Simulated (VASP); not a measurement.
# LiVO2 (R-3m) in VASP: electric field gradients with PBEsol+U

Aim: the electric field gradients of LiVO2 with PBEsol+U.

Everything below comes from runs of VASP 6.6.1. Logs are shortened: lines on timing, memory, paths and dates and some standing lists are left out, and cuts for length are marked.

### Step 1. The cell of the first run

The structure is trigonal, space group R-3m (No. 166). The conventional cell has a = 2.837 Å, b = 2.837 Å, c = 14.773 Å, α = 90.00°, β = 90.00°, γ = 120.00°. Li (site symmetry -3m) has 6 O at 2.10 Å and 6 Li at 2.84 Å and 6 V at 2.96 Å within 3.0 Å. Within 2.7 Å of V (site symmetry -3m) lie 6 O at 2.00 Å. Within 2.7 Å of O (site symmetry 3m) lie 3 V at 2.00 Å and 3 Li at 2.10 Å.

### Step 2. Electric field gradients, PBEsol+U, collinear spin, ferromagnetic start

Contents of INCAR:

```
PREC = Accurate
ENCUT = 520
EDIFF = 1E-8
ISMEAR = -1
SIGMA = 0.02
LREAL = False
LASPH = True
NELM = 150
ALGO = Normal
ISIF = 2
LWAVE = False
LCHARG = False
ISPIN = 2
MAGMOM = 0 -2 0 0
LORBIT = 11
LMAXMIX = 4
LDAU = True
LDAUTYPE = 2
LDAUL = -1 2 -1
LDAUU = 0 3.25 0
LDAUJ = 0 0 0
LDAUPRINT = 1
GGA = PS
LEFG = True
NBANDS = 26
```

Contents of KPOINTS:

```
regular mesh
0
Gamma
  8 8 8
```

Contents of POSCAR:

```
LiVO2
1.0
    1.4186500000      0.8190579594      4.9244666667
   -1.4186500000      0.8190579594      4.9244666667
    0.0000000000     -1.6381159188      4.9244666667
Li V O
1 1 2
Direct
    0.0000000000      0.0000000000      0.0000000000
    0.5000000000      0.5000000000      0.5000000000
    0.2446394986      0.2446394986      0.2446394986
    0.7553605014      0.7553605014      0.7553605014
```

Potentials or basis: VASP PAW PBE potentials, release 64 (Li_sv, V_sv, O).

Launch:

```
$ cat potpaw_PBE.64/Li_sv/POTCAR potpaw_PBE.64/V_sv/POTCAR potpaw_PBE.64/O/POTCAR > POTCAR
$ mpirun -np 1 vasp_std > vasp.out
```

OUTCAR:

```text
PREC = Accurate
   ENCUT = 520
   EDIFF = 1E-8
   ISMEAR = -1
   LREAL = False
   LASPH = True
   NELM = 150
   ISIF = 2
   ISPIN = 2
   LORBIT = 11
   GGA = PS

 ion  position               nearest neighbor table
   1  0.000  0.000  0.000-   4 2.10   4 2.10   3 2.10   3 2.10   4 2.10   3 2.10
   2  0.500  0.500  0.500-   3 2.00   3 2.00   4 2.00   4 2.00   3 2.00   4 2.00
   3  0.245  0.245  0.245-   2 2.00   2 2.00   2 2.00   1 2.10   1 2.10   1 2.10
   4  0.755  0.755  0.755-   2 2.00   2 2.00   2 2.00   1 2.10   1 2.10   1 2.10

  LATTYP: Found a trigonal (rhomboedric) cell.
 ALAT       =     5.1897780025
 COS(alpha) =     0.8505544600

  Lattice vectors:

 A1 = (   1.4186500000,   0.8190579594,   4.9244666667)
 A2 = (  -1.4186500000,   0.8190579594,   4.9244666667)
 A3 = (   0.0000000000,  -1.6381159188,   4.9244666667)

Analysis of symmetry for initial positions (statically):
=====================================================================
 Subroutine PRICEL returns:
 Original cell was already a primitive cell.

 Routine SETGRP: Setting up the symmetry group for a
 trigonal (rhombohedral) supercell.

 Subroutine GETGRP returns: Found 12 space group operations
 (whereof 12 operations were pure point group operations)
 out of a pool of 12 trial point group operations.

The static configuration has the point symmetry D_3d.

Analysis of symmetry for dynamics (positions and initial velocities):
=====================================================================
 Subroutine PRICEL returns:
 Original cell was already a primitive cell.

 Routine SETGRP: Setting up the symmetry group for a
 trigonal (rhombohedral) supercell.

 Subroutine GETGRP returns: Found 12 space group operations
 (whereof 12 operations were pure point group operations)
 out of a pool of 12 trial point group operations.

The dynamic configuration has the point symmetry D_3d.

Analysis of structural, dynamic, and magnetic symmetry:
=====================================================================
 Subroutine PRICEL returns:
 Original cell was already a primitive cell.

 Routine SETGRP: Setting up the symmetry group for a
 trigonal (rhombohedral) supercell.

 Subroutine GETGRP returns: Found 12 space group operations
 (whereof 12 operations were pure point group operations)
 out of a pool of 12 trial point group operations.

The overall configuration has the point symmetry D_3d.

 Subroutine INISYM returns: Found 12 space group operations
 (whereof 12 operations are pure point group operations),
 and found     1 'primitive' translations

----------------------------------------------------------------------------------------

                                     Primitive cell

  volume of cell :      34.3321

  direct lattice vectors                    reciprocal lattice vectors
     1.418650000  0.819057959  4.924466667     0.352447750  0.203485803  0.067689225
    -1.418650000  0.819057959  4.924466667    -0.352447750  0.203485803  0.067689225
     0.000000000 -1.638115919  4.924466667     0.000000000 -0.406971606  0.067689225

  length of vectors
     5.189778002  5.189778002  5.189778002     0.412562383  0.412562383  0.412562383

  position of ions in fractional coordinates (direct lattice)
     0.000000000  0.000000000  0.000000000
     0.500000000  0.500000000  0.500000000
     0.244639499  0.244639499  0.244639499
     0.755360501  0.755360501  0.755360501

  ion indices of the primitive-cell ions
   primitive index   ion index
                 1           1
                 2           2
                 3           3
                 4           4

----------------------------------------------------------------------------------------

 KPOINTS: regular mesh

Automatic generation of k-mesh.
 Grid dimensions read from file:
 generate k-points for:    8    8    8

 Generating k-lattice:

  Cartesian coordinates                     Fractional coordinates (reciprocal lattice)
[... 77 lines left out ...]
   IALGO  =     38    algorithm
   IMIX   =      4    mixing-type and parameters
     AMIX     =   0.40;   BMIX     =  1.00
     AMIX_MAG =   1.60;   BMIX_MAG =  1.00
  volume/ion in A,a.u.               =       8.58        57.92
  Fermi-wavevector in a.u.,A,eV,Ry     =   1.529540  2.890411 31.830713  2.339491
  Thomas-Fermi vector in A             =   2.637147
   LORBIT       =     11    0 simple, 1 ext, 2 COOP (PROOUT), +10 PAW based schemes
 LDA+U is selected, type is set to LDAUTYPE =  2
   angular momentum for each species LDAUL =    -1    2   -1
   U (eV)           for each species LDAUU =   0.0  3.2  0.0
   J (eV)           for each species LDAUJ =   0.0  0.0  0.0
   GGA     = PS    functional components
   LHFCALC =     F    Hartree Fock is set to
   AEXX    =    0.0000 exact exchange contribution
   IVDW    =     0    specifies the selected vdW correction
   LEPSILON=     F    determine dielectric tensor
   LRPA    =     F    only Hartree local field effects (RPA)
 spin polarized calculation
  energy-cutoff  :      520.00
  volume of cell :       34.33
 maximum number of plane-waves:       938
   NGX = 19   NGY = 19   NGZ = 19

atom =   2  type =  2  l = 2

 onsite density matrix

spin component  1

  0.1129  0.0000  0.0000  0.0733  0.0000
  0.0000  0.1582  0.0000 -0.0000  0.0733
  0.0000  0.0000  0.0668 -0.0000  0.0000
  0.0733 -0.0000 -0.0000  0.1582  0.0000
  0.0000  0.0733  0.0000  0.0000  0.1129

spin component  2

  0.6399  0.0000  0.0000 -0.3151  0.0000
  0.0000  0.5146 -0.0000  0.0000 -0.3151
  0.0000 -0.0000  0.1404 -0.0000  0.0000
 -0.3151  0.0000 -0.0000  0.5146  0.0000
  0.0000 -0.3151  0.0000  0.0000  0.6399

 occupancies and eigenvectors

  o =  0.0589  v = -0.8049  0.0000  0.0000  0.5935  0.0000  0.0000  0.0000  0.0000  0.0000  0.0000      0.0000  0.0000  0.0000  0.0000  0.0000  0.0000  0.0000  0.0000  0.0000  0.0000
  o =  0.0589  v =  0.0000 -0.5935 -0.0000 -0.0000  0.8049  0.0000  0.0000  0.0000  0.0000  0.0000      0.0000  0.0000  0.0000  0.0000  0.0000  0.0000  0.0000  0.0000  0.0000  0.0000
  o =  0.0668  v =  0.0000 -0.0000  1.0000 -0.0000  0.0000  0.0000  0.0000  0.0000  0.0000  0.0000      0.0000  0.0000  0.0000  0.0000  0.0000  0.0000  0.0000  0.0000  0.0000  0.0000
  o =  0.1404  v =  0.0000  0.0000  0.0000  0.0000  0.0000  0.0000  0.0000 -1.0000  0.0000  0.0000      0.0000  0.0000  0.0000  0.0000  0.0000  0.0000  0.0000  0.0000  0.0000  0.0000
  o =  0.2123  v = -0.5935  0.0000 -0.0000 -0.8049 -0.0000  0.0000  0.0000  0.0000  0.0000  0.0000      0.0000  0.0000  0.0000  0.0000  0.0000  0.0000  0.0000  0.0000  0.0000  0.0000
  o =  0.2123  v =  0.0000  0.8049  0.0000 -0.0000  0.5935  0.0000  0.0000  0.0000  0.0000  0.0000      0.0000  0.0000  0.0000  0.0000  0.0000  0.0000  0.0000  0.0000  0.0000  0.0000
  o =  0.2560  v =  0.0000  0.0000  0.0000  0.0000  0.0000 -0.6344  0.0000  0.0000 -0.7730  0.0000      0.0000  0.0000  0.0000  0.0000  0.0000  0.0000  0.0000  0.0000  0.0000  0.0000
  o =  0.2560  v =  0.0000  0.0000  0.0000  0.0000  0.0000  0.0000  0.7730  0.0000  0.0000  0.6344      0.0000  0.0000  0.0000  0.0000  0.0000  0.0000  0.0000  0.0000  0.0000  0.0000
  o =  0.8985  v =  0.0000  0.0000  0.0000  0.0000  0.0000 -0.7730  0.0000 -0.0000  0.6344 -0.0000      0.0000  0.0000  0.0000  0.0000  0.0000  0.0000  0.0000  0.0000  0.0000  0.0000
  o =  0.8985  v =  0.0000  0.0000  0.0000  0.0000  0.0000  0.0000 -0.6344  0.0000  0.0000  0.7730      0.0000  0.0000  0.0000  0.0000  0.0000  0.0000  0.0000  0.0000  0.0000  0.0000

 number of electron      28.0000004 magnetization      -1.9999539

 Free energy of the ion-electron system (eV)
  ---------------------------------------------------
  ext. energy  EPLUGINS =         0.00000000
  ---------------------------------------------------
  free energy    TOTEN  =       -28.75986506 eV

  energy without entropy =      -28.75986506  energy(sigma->0) =      -28.75986506

 E-fermi :   7.5982     XC(G=0): -11.9856

 val. band max:        6.9291562742   @ k =   0.5000   0.5000   0.0000
 cond. band min:       8.2741671494   @ k =   0.0000   0.0000   0.0000
 fundamental gap:      1.3450108752
 Fermi energy:         7.5982458128

 spin component 1

 k-point     1 :       0.0000    0.0000    0.0000
  band No.  band energies     occupation
      1     -56.2602      1.00000
      2     -37.2770      1.00000
      3     -30.9400      1.00000
      4     -29.7099      1.00000
      5     -29.7099      1.00000
      6     -12.7516      1.00000
[... 1385 lines left out ...]
     25      23.6651      0.00000
     26      25.0728      0.00000

 [... further k-points ...]

------------------------ aborting loop because EDIFF is reached ----------------------------------------

  FORCE on cell =-STRESS in cart. coord.  units (eV):
  Direction    XX          YY          ZZ          XY          YZ          ZX
  --------------------------------------------------------------------------------------
  -------------------------------------------------------------------------------------
  Total        3.5576712      3.5576712      0.2969771     -0.0000000     -0.0000000      0.0000000
  in kB      166.0259759    166.0259759     13.8590394     -0.0000000     -0.0000000      0.0000000
  external PRESSURE =     115.3036638 kB  Pullay stress =       0.0000000 kB

 VOLUME and BASIS-vectors are now :
 -----------------------------------------------------------------------------
  energy-cutoff  :      520.00
  volume of cell :       34.33
      direct lattice vectors                 reciprocal lattice vectors
     1.418650000  0.819057959  4.924466667     0.352447750  0.203485803  0.067689225
    -1.418650000  0.819057959  4.924466667    -0.352447750  0.203485803  0.067689225
     0.000000000 -1.638115919  4.924466667     0.000000000 -0.406971606  0.067689225

 POSITION                                       TOTAL-FORCE (eV/Angst)
 -----------------------------------------------------------------------------------
      0.00000      0.00000      0.00000        -0.000000      0.000000     -0.000000
      0.00000      0.00000      7.38670         0.000000      0.000000     -0.000000
      0.00000      0.00000      3.61416        -0.000000      0.000000      0.240421
      0.00000      0.00000     11.15924        -0.000000     -0.000000     -0.240421
 -----------------------------------------------------------------------------------
    total drift:                                0.000000      0.000000      0.000000

  FREE ENERGIE OF THE ION-ELECTRON SYSTEM (eV)
  ---------------------------------------------------
  free  energy   TOTEN  =       -28.7598650563 eV

  energy  without entropy=      -28.7598650563  energy(sigma->0) =      -28.75986506

 Electric field gradients (V/A^2)
---------------------------------------------------------------------
 ion       V_xx      V_yy      V_zz      V_xy      V_xz      V_yz
---------------------------------------------------------------------
   1      -0.081    -0.081     0.162    -0.000    -0.000     0.000
   2     -36.954   -36.954    73.907    -0.000     0.000    -0.000
   3      -6.812    -6.812    13.624    -0.000    -0.000     0.000
   4      -6.812    -6.812    13.624     0.000     0.000     0.000
---------------------------------------------------------------------

 Electric field gradients after diagonalization (V/A^2)
 (convention: |V_zz| > |V_xx| > |V_yy|)
----------------------------------------------------------------------
 ion       V_xx      V_yy      V_zz     asymmetry (V_yy - V_xx)/ V_zz
----------------------------------------------------------------------
   1      -0.081    -0.081     0.162       0.000
   2     -36.954   -36.954    73.907       0.000
   3      -6.812    -6.812    13.624       0.000
   4      -6.812    -6.812    13.624       0.000
----------------------------------------------------------------------

           NMR quadrupolar parameters

 Cq : quadrupolar parameter    Cq=e*Q*V_zz/h
 eta: asymmetry parameters     (V_yy - V_xx)/ V_zz
 Q  : nuclear electric quadrupole moment in mb (millibarn)
----------------------------------------------------------------------
 ion       Cq(MHz)       eta       Q (mb)
----------------------------------------------------------------------
   1       0.000       0.000       1.000
   2       0.179       0.000       1.000
   3       0.033       0.000       1.000
   4       0.033       0.000       1.000
----------------------------------------------------------------------

 total charge

# of ion       s       p       d       tot
------------------------------------------
    1        2.018   0.059   0.000   2.077
    2        2.255   6.291   3.026  11.571
    3        1.550   3.518   0.000   5.068
    4        1.550   3.518   0.000   5.068
--------------------------------------------------
tot          7.374  13.385   3.026  23.785

 magnetization (x)

# of ion       s       p       d       tot
------------------------------------------
    1       -0.000   0.001   0.000   0.001
    2       -0.015  -0.014  -1.834  -1.863
    3        0.001  -0.010   0.000  -0.009
    4        0.001  -0.010   0.000  -0.009
--------------------------------------------------
tot         -0.013  -0.034  -1.834  -1.881
```

Run time: 5 min. Hardware: 1 thread of Intel Xeon Platinum 8259CL at 2.50GHz (Skylake/Cascade Lake), shared host; peak memory 0.34 GiB.

What came out:

| Quantity | Value |
| --- | --- |
| Free energy | -28.7599 eV |
| Largest force | 0.240 eV/Å |
| Band gap on the k mesh | 1.34 eV (least direct gap 1.36 eV) |
| Net moment | -2.00 μB per cell |
| Site moments | Li +0.00; V -1.86; O -0.01 μB |
| Largest electric field gradient by atom | Li +0.2; V +73.9; O +13.6 V/Å² |
| Valence electrons inside the program's atomic spheres | Li 2.08; V 11.57; O 5.07 |

Forces on the atoms (eV/Å):
```
Li   0.000  0.000  0.000
V    0.000  0.000  0.000
O    0.000  0.000  0.240
O    0.000  0.000 -0.240
```

Levels at points of the mesh, in eV from the valence-band top:
Spin up:
```csv
k point,band 9,band 10,band 11,band 12,band 13,band 14,band 15,band 16,band 17,band 18
"(0.00, 0.00, 0.00)",-4.19,-4.19,-2.79,-2.25,-2.25,2.60,3.25,3.25,4.80,4.80
"(0.50, 0.00, 0.00)",-5.38,-5.21,-4.39,-3.70,-3.05,1.72,4.35,4.83,5.02,5.20
"(0.50, 0.50, 0.00)",-6.01,-4.17,-4.14,-3.76,-3.35,1.36,4.34,4.90,5.33,5.54
"(0.50, 0.50, 0.50)",-4.37,-4.14,-4.14,-2.32,-2.32,2.69,3.25,3.25,4.79,4.79
```
Spin down:
```
           k point  band 11  band 12  band 13  band 14  band 15  band 16  band 17  band 18  band 19  band 20
(0.00, 0.00, 0.00)    -2.80    -2.31    -2.31    -1.49    -1.49     1.35     3.80     3.80     4.98     7.09
(0.50, 0.00, 0.00)    -4.90    -3.81    -3.17    -1.20    -0.01     2.00     3.93     3.98     9.12     9.23
(0.50, 0.50, 0.00)    -4.46    -3.83    -3.46    -1.57     0.00     1.98     4.13     4.48     6.46    11.17
(0.50, 0.50, 0.50)    -4.38    -2.38    -2.38    -1.46    -1.46     1.50     3.79     3.79     6.03     7.45
```

Electric field gradients, principal values (V/Å²):
| atom | least | middle | greatest (by size) |
| --- | --- | --- | --- |
| 1 Li | -0.081 | -0.081 | 0.162 |
| 2 V | -36.954 | -36.954 | 73.907 |
| 3 O | -6.812 | -6.812 | 13.624 |
| 4 O | -6.812 | -6.812 | 13.624 |

Eigenvalues of the final occupation matrices:
```
    site  spin  trace               eigenvalues
site 2 d     1   0.61  0.06 0.06 0.07 0.21 0.21
site 2 d     2   2.45  0.14 0.26 0.26 0.90 0.90
```

Caveat: the cutoff is under 1.25 times the usual one of these potentials, so pressure, stress and relaxed cells hold a basis-set (Pulay) error; without QUAD_EFG the Cq values of the log hold for a quadrupole moment of 1 mb, not for the nuclei; the PAW data sets were made with another functional, which shifts forces and pressure a little. The state reached can hang on the start; a lower one may exist.
